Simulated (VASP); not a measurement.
# H4CN (P1) in VASP: notebook

H4CN is run at these levels: LDA; tasks: single point, molecular dynamics.

Everything below comes from runs of VASP 6.6.1. Logs are shortened: lines on timing, memory, paths and dates and some standing lists are left out, and cuts for length are marked.

## Step 1: The cell of the first run

The typed cell holds 24 atoms: a = 5.042 Å, b = 5.188 Å, c = 7.272 Å, α = 90.00°, β = 110.87°, γ = 90.00°.

## Step 2: Single point, LDA

File INCAR:

```
SYSTEM = H4CN
  ALGO = Normal
  EDIFF = 1E-6
  ENCUT = 520
  GGA = CA
  ISIF = 2
  ISMEAR = -1
  LASPH = .True.
  LCHARG = .False.
  LREAL = Auto
  LWAVE = .False.
  NBANDS = 44
  NELM = 100
  PREC = Accurate
  SIGMA = 0.05
```

File KPOINTS:

```
k-points
0
Gamma
  2 2 1
  0 0 0
```

File POSCAR:

```
H4CN
1.0
    5.0420210000      0.0000000000      0.0000000000
    0.0000000000      5.1883700000      0.0000000000
   -2.5906410000      0.0000000000      6.7948920000
H C N
16 4 4
Direct
    0.9413969292      0.6731979408      0.4377847359
   -0.0303435218      0.2622210829      1.0299795788
    0.4485150986     -0.0488978234      0.5589051305
    0.5050278335      0.6952665288     -0.1448440976
    0.9755056844      0.7345274142      0.6660591515
   -0.0087473884      0.1788037476      0.7829705020
    0.1931771457      0.1562340388      0.4888377917
    0.7678679415      0.9407193396     -0.0985446126
    0.3506441046      0.6041203692      0.4163274413
    0.4795357205      0.3026191270      1.1215483631
    0.7832051170      0.0865011555      0.5204644901
    0.4779826253      0.8746292188      0.2226083947
    0.5854378329      0.6083413481      0.6697531028
    0.4408104407      0.2055173397      0.8750249452
    0.6173136582      0.2804927174      0.3356344737
    0.7070928677      1.0081971795      0.2215193413
    0.5870666971      0.5879110395      0.5314138915
    0.3667218431      0.1767607168      0.9950121356
    0.6113925835      0.2796639407      0.4791687638
    0.5474490305      0.9414517469      0.0933936846
    0.8142967549      0.7511222214      0.5240407059
    0.0858592180      0.2305348308      0.9426639894
    0.3890460306      0.1027875807      0.4679838914
    0.6857830734      0.7780285523     -0.0476975940
```

Potentials or basis: VASP PAW LDA potentials, release 64 (H, C, N).

Launch:

```sh
> cat potpaw_LDA.64/H/POTCAR potpaw_LDA.64/C/POTCAR potpaw_LDA.64/N/POTCAR > POTCAR
> mpirun -np 1 vasp_std > vasp.out
```

OUTCAR:

```text
SYSTEM = H4CN
   EDIFF = 1E-6
   ENCUT = 520
   GGA = CA
   ISIF = 2
   ISMEAR = -1
   LASPH = .True.
   LREAL = Auto
   NELM = 100
   PREC = Accurate

 ion  position               nearest neighbor table
   1  0.941  0.673  0.438-  21 1.12
   2  0.970  0.262  0.030-  22 1.02
   3  0.449  0.951  0.559-  23 1.00
   4  0.505  0.695  0.855-  24 1.03
   5  0.976  0.735  0.666-  21 1.07
   6  0.991  0.179  0.783-  22 1.12
[... 8 lines left out ...]
  15  0.617  0.280  0.336-  19 1.05
  16  0.707  0.008  0.222-  20 1.05
  17  0.587  0.588  0.531-  13 1.01   9 1.19  21 1.44  19 1.66
  18  0.367  0.177  0.995-  14 1.07  10 1.11  22 1.36  20 1.54
  19  0.611  0.280  0.479-  15 1.05  11 1.29  23 1.43  17 1.66
  20  0.547  0.941  0.093-  16 1.05  12 1.17  18 1.54  24 1.66
  21  0.814  0.751  0.524-   5 1.07   1 1.12  17 1.44
  22  0.086  0.231  0.943-   2 1.02   6 1.12  18 1.36
  23  0.389  0.103  0.468-   3 1.00   7 1.09  19 1.43
  24  0.686  0.778  0.952-   4 1.03   8 1.06  20 1.66

  LATTYP: Found a simple monoclinic cell.
 ALAT       =     5.0420210000
 B/A-ratio  =     1.0290258609
 C/A-ratio  =     1.4326715710
 COS(beta)  =    -0.3393589795

  Lattice vectors:

 A1 = (   5.0420210000,   0.0000000000,   0.0000000000)
 A2 = (   0.0000000000,  -5.1883700000,   0.0000000000)
 A3 = (  -2.4513800000,   0.0000000000,  -6.7948920000)

Analysis of symmetry for initial positions (statically):
=====================================================================
 Subroutine PRICEL returns:
 Original cell was already a primitive cell.

 Routine SETGRP: Setting up the symmetry group for a
 simple monoclinic supercell.

 Subroutine GETGRP returns: Found  1 space group operations
 (whereof  1 operations were pure point group operations)
 out of a pool of  4 trial point group operations.

The static configuration has the point symmetry C_1 .

Analysis of symmetry for dynamics (positions and initial velocities):
=====================================================================
 Subroutine PRICEL returns:
 Original cell was already a primitive cell.

 Routine SETGRP: Setting up the symmetry group for a
 simple monoclinic supercell.

 Subroutine GETGRP returns: Found  1 space group operations
 (whereof  1 operations were pure point group operations)
 out of a pool of  4 trial point group operations.

The dynamic configuration has the point symmetry C_1 .

 Subroutine INISYM returns: Found  1 space group operations
 (whereof  1 operations are pure point group operations),
 and found     1 'primitive' translations

----------------------------------------------------------------------------------------

                                     Primitive cell

  volume of cell :     177.7535

  direct lattice vectors                    reciprocal lattice vectors
     5.042021000  0.000000000  0.000000000     0.198333168  0.000000000  0.075617101
     0.000000000  5.188370000  0.000000000     0.000000000  0.192738760  0.000000000
    -2.590641000  0.000000000  6.794892000     0.000000000  0.000000000  0.147169374

  length of vectors
     5.042021000  5.188370000  7.271999593     0.212259256  0.192738760  0.147169374

  position of ions in fractional coordinates (direct lattice)
     0.941396929  0.673197941  0.437784736
     0.969656478  0.262221083  0.029979579
     0.448515099  0.951102177  0.558905131
     0.505027834  0.695266529  0.855155902
     0.975505684  0.734527414  0.666059152
     0.991252612  0.178803748  0.782970502
[... 16 lines left out ...]
     0.389046031  0.102787581  0.467983891
     0.685783073  0.778028552  0.952302406

  ion indices of the primitive-cell ions
   primitive index   ion index
                 1           1
                 2           2
                 3           3
                 4           4
                 5           5
                 6           6
[... 16 lines left out ...]
                23          23
                24          24

----------------------------------------------------------------------------------------

 KPOINTS: k-points

Automatic generation of k-mesh.
 Grid dimensions read from file:
 generate k-points for:    2    2    1

 Generating k-lattice:

  Cartesian coordinates                     Fractional coordinates (reciprocal lattice)
     0.099166584  0.000000000  0.037808551     0.500000000  0.000000000  0.000000000
     0.000000000  0.096369380  0.000000000     0.000000000  0.500000000  0.000000000
     0.000000000  0.000000000  0.147169374     0.000000000  0.000000000  1.000000000

  Length of vectors
     0.106129628  0.096369380  0.147169374

  Shift w.r.t. Gamma in fractional coordinates (k-lattice)
     0.000000000  0.000000000  0.000000000

 Subroutine IBZKPT returns following result:
 ===========================================

 Found      4 irreducible k-points:

 Following reciprocal coordinates:
            Coordinates               Weight
  0.000000  0.000000  0.000000      1.000000
  0.500000  0.000000 -0.000000      1.000000
  0.000000  0.500000  0.000000      1.000000
  0.500000  0.500000 -0.000000      1.000000
   k-points           NKPTS =      4   k-points in BZ     NKDIM =      4   number of bands    NBANDS=     44
   number of dos      NEDOS =    301   number of ions     NIONS =     24
   total plane-waves  NPLWV =  86400
   dimension x,y,z NGX =    40 NGY =   40 NGZ =   54
   dimension x,y,z NGXF=    80 NGYF=   80 NGZF=  108
   ions per type =              16   4   4
   NGX,Y,Z   is equivalent  to a cutoff of  13.19, 12.82, 12.34 a.u.
   NGXF,Y,Z  is equivalent  to a cutoff of  26.38, 25.63, 24.69 a.u.
 SYSTEM =  H4CN
   PREC   = accura    normal or accurate (medium, high low for compatibility)
   ISTART =      0    job   : 0-new  1-cont  2-samecut
   ICHARG =      2    charge: 1-file 2-atom 10-const
   ISPIN  =      1    spin polarized calculation?
   LNONCOLLINEAR =      F non collinear calculations
   LSORBIT =      F    spin-orbit coupling
   LASPH  =      T    aspherical Exc in radial PAW
   ENCUT  =  520.0 eV  38.22 Ry    6.18 a.u.   9.37  9.65 13.52*2*pi/ulx,y,z
   NELM   =    100;   NELMIN=  2; NELMDL= -5     # of ELM steps
   EDIFF  = 0.1E-05   stopping-criterion for ELM
   LREAL  =      T    real-space projection
   EDIFFG = 0.1E-04   stopping-criterion for IOM
   NSW    =      0    number of steps for IOM
   IBRION =     -1    ionic relax: 0-MD 1-quasi-New 2-CG
   NFREE  =      0    steps in history (QN), initial steepest desc. (CG)
   ISIF   =      2    stress and relaxation
   ISYM   =      2    0-nonsym 1-usesym 2-fastsym
   POTIM  = 0.5000    time-step for ionic-motion
   TEBEG  =    0.0;   TEEND  =   0.0 temperature during run
   PSTRESS=    0.0 pullay stress
   NELECT =      52.0000    total number of electrons
   NUPDOWN=      -1.0000    fix difference up-down
   EMIN   =  10.00;   EMAX   =-10.00  energy-range for DOS
   EFERMI =   0.00;   METHOD = LEGACY
   ISMEAR =    -1;   SIGMA  =   0.05  broadening in eV -4-tet -1-fermi 0-gaus
   EFERMI_NEDOS =   21; number of points for ismear=-14 and -15
   IALGO  =     38    algorithm
   IMIX   =      4    mixing-type and parameters
     AMIX     =   0.40;   BMIX     =  1.00
     AMIX_MAG =   1.60;   BMIX_MAG =  1.00
  volume/ion in A,a.u.               =       7.41        49.98
  Fermi-wavevector in a.u.,A,eV,Ry     =   1.086767  2.053692 16.069340  1.181063
  Thomas-Fermi vector in A             =   2.222912
   LORBIT       =      0    0 simple, 1 ext, 2 COOP (PROOUT), +10 PAW based schemes
   GGA     = CA    functional components
   LHFCALC =     F    Hartree Fock is set to
   AEXX    =    0.0000 exact exchange contribution
   IVDW    =     0    specifies the selected vdW correction
   LEPSILON=     F    determine dielectric tensor
   LRPA    =     F    only Hartree local field effects (RPA)
 non-spin polarized calculation
  energy-cutoff  :      520.00
  volume of cell :      177.75
 maximum number of plane-waves:      4819
 NGX is ok and might be reduce to    40
   NGX = 19   NGY = 19   NGZ = 27

 number of electron      51.9999999 magnetization

 Free energy of the ion-electron system (eV)
  ---------------------------------------------------
  ext. energy  EPLUGINS =         0.00000000
  ---------------------------------------------------
  free energy    TOTEN  =      -130.59371532 eV

  energy without entropy =     -130.59371532  energy(sigma->0) =     -130.59371532

 E-fermi :   1.4426     XC(G=0):  -8.7159

 val. band max:        0.2946545437   @ k =   0.5000   0.0000  -0.0000
 cond. band min:       2.8490491258   @ k =   0.5000   0.0000  -0.0000
 fundamental gap:      2.5543945821
 Fermi energy:         1.4426019199

 k-point     1 :       0.0000    0.0000    0.0000
  band No.  band energies     occupation
      1     -18.3569      2.00000
      2     -17.3966      2.00000
      3     -17.0496      2.00000
      4     -15.8938      2.00000
      5     -12.9599      2.00000
      6     -12.3389      2.00000
[... 30 lines left out ...]
     37       7.8595      0.00000
     38       8.1228      0.00000

 k-point     2 :       0.5000    0.0000   -0.0000
  band No.  band energies     occupation
      1     -18.2609      2.00000
      2     -17.2990      2.00000
      3     -17.0879      2.00000
      4     -16.0862      2.00000
      5     -12.9536      2.00000
      6     -12.3674      2.00000
[... 30 lines left out ...]
     37       7.7990      0.00000
     38       8.0318      0.00000

 k-point     3 :       0.0000    0.5000    0.0000
  band No.  band energies     occupation
      1     -18.0730      2.00000
      2     -17.5184      2.00000
      3     -17.2496      2.00000
      4     -15.9305      2.00000
      5     -13.0362      2.00000
      6     -12.5620      2.00000
[... 30 lines left out ...]
     37       8.1549      0.00000
     38       8.4504      0.00000

 k-point     4 :       0.5000    0.5000   -0.0000
  band No.  band energies     occupation
      1     -18.0216      2.00000
      2     -17.4006      2.00000
      3     -17.2404      2.00000
      4     -16.0578      2.00000
      5     -13.2711      2.00000
      6     -12.6188      2.00000
[... 30 lines left out ...]
     37       7.8129      0.00000
     38       8.0378      0.00000
 [bands above 38 left out]

------------------------ aborting loop because EDIFF is reached ----------------------------------------

  FORCE on cell =-STRESS in cart. coord.  units (eV):
  Direction    XX          YY          ZZ          XY          YZ          ZX
  --------------------------------------------------------------------------------------
  -------------------------------------------------------------------------------------
  Total       -3.6298424     -3.3373880      1.1086774      4.6423950     -3.9767060      3.3088043
  in kB      -32.7175071    -30.0814756      9.9930399     41.8441286    -35.8439549     29.8238368
  external PRESSURE =     -17.6019809 kB  Pullay stress =       0.0000000 kB

 VOLUME and BASIS-vectors are now :
 -----------------------------------------------------------------------------
  energy-cutoff  :      520.00
  volume of cell :      177.75
      direct lattice vectors                 reciprocal lattice vectors
     5.042021000  0.000000000  0.000000000     0.198333168  0.000000000  0.075617101
     0.000000000  5.188370000  0.000000000     0.000000000  0.192738760  0.000000000
    -2.590641000  0.000000000  6.794892000     0.000000000  0.000000000  0.147169374

 POSITION                                       TOTAL-FORCE (eV/Angst)
 -----------------------------------------------------------------------------------
      3.61240      3.49280      2.97470        -2.358446      0.845314      0.632286
      4.81136      1.36050      0.20371         0.231971     -0.025292     -0.028382
      0.81350      4.93467      3.79770         0.370357     -0.401249      0.670584
      0.33096      3.60730      5.81069         0.205124      0.270140     -0.150159
      3.19300      3.81100      4.52580        -0.719331      0.209562     -0.709108
      2.96952      0.92770      5.32020        -1.264325      1.039911      2.692208
[... 16 lines left out ...]
      0.74920      0.53330      3.17990        -3.621063      1.053366      0.052345
      0.99066      4.03670      6.47079        -2.674184      1.791488      3.069101
 -----------------------------------------------------------------------------------
    total drift:                               -0.003376      0.000433      0.006929

  FREE ENERGIE OF THE ION-ELECTRON SYSTEM (eV)
  ---------------------------------------------------
  free  energy   TOTEN  =      -130.5937153240 eV

  energy  without entropy=     -130.5937153240  energy(sigma->0) =     -130.59371532
```

Run time: 2.2 min. Hardware: 1 thread of Intel Xeon 8259CL, shared host; peak memory 0.2 GiB.

Results:

```
Free energy            : -130.5937 eV
Pressure               : -1.8 GPa
Largest force          : 5.840 eV/Å
Band gap on the k mesh : 2.55 eV
```

Forces in eV/Å, atoms in the order of the input:
```
H   -2.358  0.845  0.632
H    0.232 -0.025 -0.028
H    0.370 -0.401  0.671
H    0.205  0.270 -0.150
H   -0.719  0.210 -0.709
H   -1.264  1.040  2.692
H    1.898  0.323 -0.613
H   -0.407 -1.083 -0.192
H    1.714  0.897  0.930
H    0.200  1.154 -0.565
H   -0.456  2.521  0.700
H   -0.538 -1.574 -1.975
H   -1.322 -0.003  2.929
H    0.583  0.844 -1.034
H    0.603  1.077 -1.781
H    2.861  1.368  0.686
C    0.550 -4.258 -3.959
C    2.540 -0.269  3.177
C    0.774 -0.938  1.679
C   -0.728 -1.885 -1.291
N    2.958 -1.583 -0.014
N   -1.401 -1.374 -4.906
N   -3.621  1.053  0.052
N   -2.674  1.791  3.069
```

Levels at points of the mesh, in eV from the valence-band top:
```tsv
k point	band 24	band 25	band 26	band 27	band 28	band 29
(0.00, 0.00, 0.00)	-1.54	-1.12	-0.38	3.08	4.18	4.75
(0.50, 0.00, 0.00)	-1.18	-1.06	0.00	2.55	4.25	4.73
(0.00, 0.50, 0.00)	-1.79	-0.63	-0.18	3.38	3.71	4.27
(0.50, 0.50, 0.00)	-1.73	-0.63	-0.28	2.78	3.63	4.46
```

Caveat: the k points lie up to 0.92 Å⁻¹ apart, too coarse for converged energies, forces and pressures; the atoms stand as in a frame of molecular dynamics; forces of over 1 eV/Å act on the atoms, so gaps and moduli don't describe the material at rest.

## Step 3: Single point, LDA

File INCAR:

```
SYSTEM = H4CN
PREC = Accurate
ENCUT = 520
EDIFF = 1E-6
ISMEAR = -1
SIGMA = 0.05
LREAL = Auto
LASPH = .True.
NELM = 60
ALGO = Normal
ISIF = 2
LWAVE = .False.
LCHARG = .False.
NBANDS = 44
```

File KPOINTS:

```
regular mesh
0
Gamma
  2 2 1
  0 0 0
```

File POSCAR:

```
H4CN
1.0
    5.0420210000      0.0000000000      0.0000000000
    0.0000000000      5.1883700000      0.0000000000
   -2.5906410000      0.0000000000      6.7948920000
H C N
16 4 4
Direct
    0.8863367595      0.6916430401      0.4218757266
   -0.0499109731      0.2963358434      1.0356308827
    0.5191080889     -0.0292577438      0.5669847291
    0.4461635484      0.7072934274     -0.1514814363
    0.9565366955      0.6788837342      0.6641901004
   -0.0614474263      0.1869951449      0.8075919382
    0.2703076460      0.2173322257      0.5083671676
    0.8149334319      0.8738389899     -0.0893170929
    0.3691330060      0.5874677404      0.3971512719
    0.4784743338      0.3382757976      1.0971329640
    0.8211883604      0.2033972134      0.5466017709
    0.4254608227      0.7972253328      0.1473312600
    0.5782075168      0.5206452123      0.6863685251
    0.4486201402      0.2546657235      0.8797637990
    0.6600448188      0.2812251247      0.3374299400
    0.7138326141      0.9653706270      0.2152204921
    0.5836813440      0.5486694280      0.5212739216
    0.3624454606      0.1770883726      0.9838714140
    0.6106598794      0.2845016836      0.4728404808
    0.5432458015      0.9137744610      0.0832831486
    0.7929768862      0.7290536334      0.5285588056
    0.0662667527      0.2573640662      0.9427081402
    0.3931981555      0.1108826086      0.4620529657
    0.6655564953      0.7788573290     -0.0373074362
```

Potentials or basis: VASP PAW LDA potentials, release 64 (H, C, N).

Launch:

```sh
> cat potpaw_LDA.64/H/POTCAR potpaw_LDA.64/C/POTCAR potpaw_LDA.64/N/POTCAR > POTCAR
> mpirun -np 1 vasp_std > vasp.out
```

It took 2 min on 1 thread of Intel Xeon 8259CL, shared host; peak memory 0.2 GiB.

It converged, with:

| Item | Value |
| --- | --- |
| Free energy | -132.6534 eV |
| Pressure | -0.6 GPa |
| Largest force | 4.431 eV/Å |
| Band gap on the k mesh | 2.81 eV (least direct gap 2.91 eV) |

Forces in eV/Å, atoms in the order of the input:
```
H   -0.795  0.323  0.464
H    1.701 -0.411 -0.270
H   -1.448  0.630 -1.171
H    3.652  0.913  1.516
H   -0.094  0.561 -0.938
H   -0.345  0.231  0.253
H   -2.595  0.602  1.103
H   -1.775 -0.281  0.335
H    0.093  0.868  1.253
H   -0.215 -1.205 -0.418
H    0.283 -0.374  1.519
H   -1.272 -1.171 -0.096
H    0.250  1.001 -2.280
H    0.244 -0.262 -1.564
H   -0.221  0.476 -1.312
H    0.599  1.089  0.869
C   -3.444 -0.762  1.179
C   -0.073  1.686  4.097
C    3.833 -1.101 -1.695
C    0.009  2.901 -1.117
N    2.498 -0.471  1.368
N    0.239 -1.168 -1.198
N    1.757 -2.047  0.750
N   -2.882 -2.027 -2.649
```

Stress tensor (GPa, compression positive):
```
-3.45  1.58 -3.21
 1.58  2.79  3.06
-3.21  3.06 -1.13
```

Levels at points of the mesh, in eV from the valence-band top:
```
           k point  band 23  band 24  band 25  band 26  band 27  band 28  band 29  band 30
(0.00, 0.00, 0.00)    -1.88    -1.56    -1.11    -0.65     2.81     4.01     5.04     5.32
(0.50, 0.00, 0.00)    -2.21    -1.56    -1.12     0.00     2.91     4.00     4.21     5.03
(0.00, 0.50, 0.00)    -2.28    -1.71    -0.99    -0.56     3.35     3.86     4.22     5.23
(0.50, 0.50, 0.00)    -1.95    -1.87    -1.02    -0.63     3.15     3.92     4.47     4.76
```

Caveat: the k points lie up to 0.92 Å⁻¹ apart, too coarse for converged energies, forces and pressures; the atoms stand as in a frame of molecular dynamics; forces of over 1 eV/Å act on the atoms, so gaps and moduli don't describe the material at rest.

(Part 1 of 2 ends here.)
